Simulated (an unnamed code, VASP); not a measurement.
# Ta6S (C2/c): VASP beside the unnamed code, part 3 of 3

Wanted: the spread between two codes on one cell, functional and k mesh. Of the first pair: The structure shown is the start of the unnamed-code relaxation below; VASP solves that cell, so the two are compared at the walk's first step.

VASP 6.6.1 and the unnamed code.

So far. Step 3 (VASP: single point, PBE, start cell, pair 1): The run ends at a pressure of 2.05 GPa, with forces up to 0.090 eV/Å.

### Step 6. VASP: single point, PBE, relaxed cell, pair 2

Level of this step: PBE; plane waves and PAW (Ta_pv, S) (VASP).

The same cell, functional, mesh and smearing now go to VASP, with its own data sets.

Input file INCAR:

```
SYSTEM = Ta6S
PREC = Accurate
ENCUT = 500
EDIFF = 1E-06
NELM = 120
ISMEAR = -1
SIGMA = 0.05
LREAL = .FALSE.
ALGO = Normal
GGA = PE
NBANDS = 168
LASPH = .TRUE.
LORBIT = 11
LWAVE = .FALSE.
LCHARG = .FALSE.
ISIF = 2
GGA_COMPAT = .FALSE.
KPAR = 4
```

Input file POSCAR:

```
Ta6S
1.0
    7.1175552813     -2.6544018757     -0.0031128494
    7.1175552813      2.6544018757     -0.0031128494
   -6.9990585731      0.0000000000     13.1329428805
Ta S
24 4
Direct
    0.6796008898      0.9983311363      0.9541390367
    0.0016688637      0.3203991102      0.5458609633
    0.3203991102      0.0016688637      0.0458609633
    0.9983311363      0.6796008898      0.4541390367
    0.2730103638      0.6009000706      0.9059033482
    0.3990999294      0.7269896362      0.5940966518
    0.7269896362      0.3990999294      0.0940966518
    0.6009000706      0.2730103638      0.4059033482
    0.8885153729      0.1831676198      0.6738547384
    0.8168323802      0.1114846271      0.8261452616
    0.1114846271      0.8168323802      0.3261452616
    0.1831676198      0.8885153729      0.1738547384
    0.0625943194      0.3591752097      0.8968766599
    0.6408247903      0.9374056806      0.6031233401
    0.9374056806      0.6408247903      0.1031233401
    0.3591752097      0.0625943194      0.3968766599
    0.4241514437      0.7877568984      0.8173835887
    0.2122431016      0.5758485563      0.6826164113
    0.5758485563      0.2122431016      0.1826164113
    0.7877568984      0.4241514437      0.3173835887
    0.6557492325      0.8396788978      0.2517667595
    0.1603211022      0.3442507675      0.2482332405
    0.3442507675      0.1603211022      0.7482332405
    0.8396788978      0.6557492325      0.7517667595
    0.3063773507      0.4755339280      0.0435445647
    0.5244660720      0.6936226493      0.4564554353
    0.6936226493      0.5244660720      0.9564554353
    0.4755339280      0.3063773507      0.5435445647
```

Input file KPOINTS:

```
Automatic mesh
0
Gamma
8 8 3
0 0 0
```

The projector-augmented-wave data sets are Ta_pv and S (PBE family, release 64).

Launch:

```sh
$ mpirun -np 4 vasp_std
```

Output:

```text
[banner, memory and clock lines left out]
running    4 mpi-ranks, on    1 nodes
[...]
[... a notice as in an earlier step ...]

 LDA part: xc-table for (Slater+PW92), standard interpolation
 POSCAR, INCAR and KPOINTS ok, starting setup
[...]
entering main loop
       N       E                     dE             d eps       ncg     rms          rms(c)
DAV:   1     0.313791638636E+04    0.31379E+04   -0.15325E+05 19528   0.173E+03
DAV:   2    -0.883280431239E+02   -0.32262E+04   -0.31367E+04 19952   0.527E+02
DAV:   3    -0.313859624839E+03   -0.22553E+03   -0.21463E+03 24384   0.114E+02
DAV:   4    -0.324066436904E+03   -0.10207E+02   -0.98319E+01 22848   0.202E+01
[...]
DAV:  16    -0.307664491461E+03    0.80119E-06   -0.34378E-05 22744   0.223E-02    0.111E-02
DAV:  17    -0.307664489984E+03    0.14771E-05   -0.63661E-06 18528   0.108E-02    0.468E-03
DAV:  18    -0.307664489094E+03    0.88952E-06   -0.12759E-06 12488   0.481E-03
   1 F= -.30766449E+03 E0= -.30759305E+03  d E =-.142872E+00
```

Hardware: 4 MPI ranks of AMD EPYC 7R43 (Zen 3), shared host.

From OUTCAR (step 6):

```text
  Total        0.2531001      0.2871626      0.3583640      0.0000000      0.0000000     -0.0015788
  in kB        0.8173623      0.9273638      1.1573018      0.0000000      0.0000000     -0.0050987
  external PRESSURE =       0.9673426 kB  Pullay stress =       0.0000000 kB

 POSITION                                       TOTAL-FORCE (eV/Angst)
 -----------------------------------------------------------------------------------
      5.26470      0.84604     12.52543         0.001277     -0.001046     -0.005432
     -1.52818      0.84604      7.16776        -0.001277     -0.001046      0.005432
      1.97135     -0.84604      0.60129        -0.001277      0.001046      0.005432
      8.76423     -0.84604      5.95896         0.001277      0.001046     -0.005432
     -0.12036      0.87035     11.89446         0.003814      0.010002     -0.018634
      3.85689      0.87035      7.79873        -0.003814      0.010002      0.018634
      7.35642     -0.87035      1.23226        -0.003814     -0.010002      0.018634
      3.37916     -0.87035      5.32799         0.003814     -0.010002     -0.018634
      2.91141     -1.87228      8.84636         0.004853     -0.009056      0.015727
      0.82511     -1.87228     10.84683        -0.004853     -0.009056     -0.015727
      4.32464      1.87228      4.28036        -0.004853      0.009056     -0.015727
      6.41094      1.87228      2.27989         0.004853      0.009056      0.015727
     -3.27532      0.78724     11.77732        -0.004007     -0.008817     -0.014719
      7.01185      0.78724      7.91587         0.004007     -0.008817      0.014719
[...]
-----------------------------------------------------------------------------------
    total drift:                               -0.000000     -0.000000     -0.000000

  FREE ENERGIE OF THE ION-ELECTRON SYSTEM (eV)
  ---------------------------------------------------
  free  energy   TOTEN  =      -307.6644890943 eV

  energy  without entropy=     -307.5216172965  energy(sigma->0) =     -307.59305320

[... 2 further parts left out ...]
[key lines of the parts left out:]
E-fermi :   6.2752
```

The run ends at a pressure of 0.10 GPa, with forces up to 0.021 eV/Å.

### Step 7. Comparison

What differs besides the data sets and the points named for the pairs above, as far as they apply: the data sets hold 336 valence electrons in the unnamed code (on its default PAW (the set named soft_2) files) and 288 in VASP; the cutoff is 420 eV in the unnamed code and 500 eV in VASP; the unnamed code's pressure holds a Pulay correction, VASP's none. Total energies have different zeros and are not compared.

Both answers:

| quantity | unnamed code | VASP | difference |
| --- | --- | --- | --- |
| pressure (GPa) | 0.00 | 0.10 | -0.09 |

The largest component of a force difference here is 15 meV/Å.

### Step 8. Results

| Property | Result |
| --- | --- |
| r.m.s. force difference (single point, PBE, start cell, pair 1) | 8.4 meV/Å |
| difference in pressure (single point, PBE, relaxed cell, pair 2) | -0.093 GPa |
| r.m.s. force difference (single point, PBE, relaxed cell, pair 2) | 8 meV/Å |

What this shows: The r.m.s. force difference is 8.4 meV/Å (single point, PBE, start cell, pair 1), within the 12 meV/Å picked in this series as the mark of a large difference. The data sets hold unlike numbers of valence electrons (336 in the unnamed code and 288 in VASP), so part of the differences may come from the potentials. How closely two codes agree says nothing of how well the functional describes the real material.

[Lines on the potential files, build, host, timing and source positions are cut from VASP's logs without a mark.]

[Logs are printed without paths, hosts, clocks, repeated set-up lines and the standing remarks that a program may print on its own settings, such as how far it seeks lower states.]

[Hosts, paths, dates, database ids (printed as entryN), source tags and the programs' standing remarks are cut or masked in the printed files.]

[VASP runs that did not converge can be left out without a line of their own.]
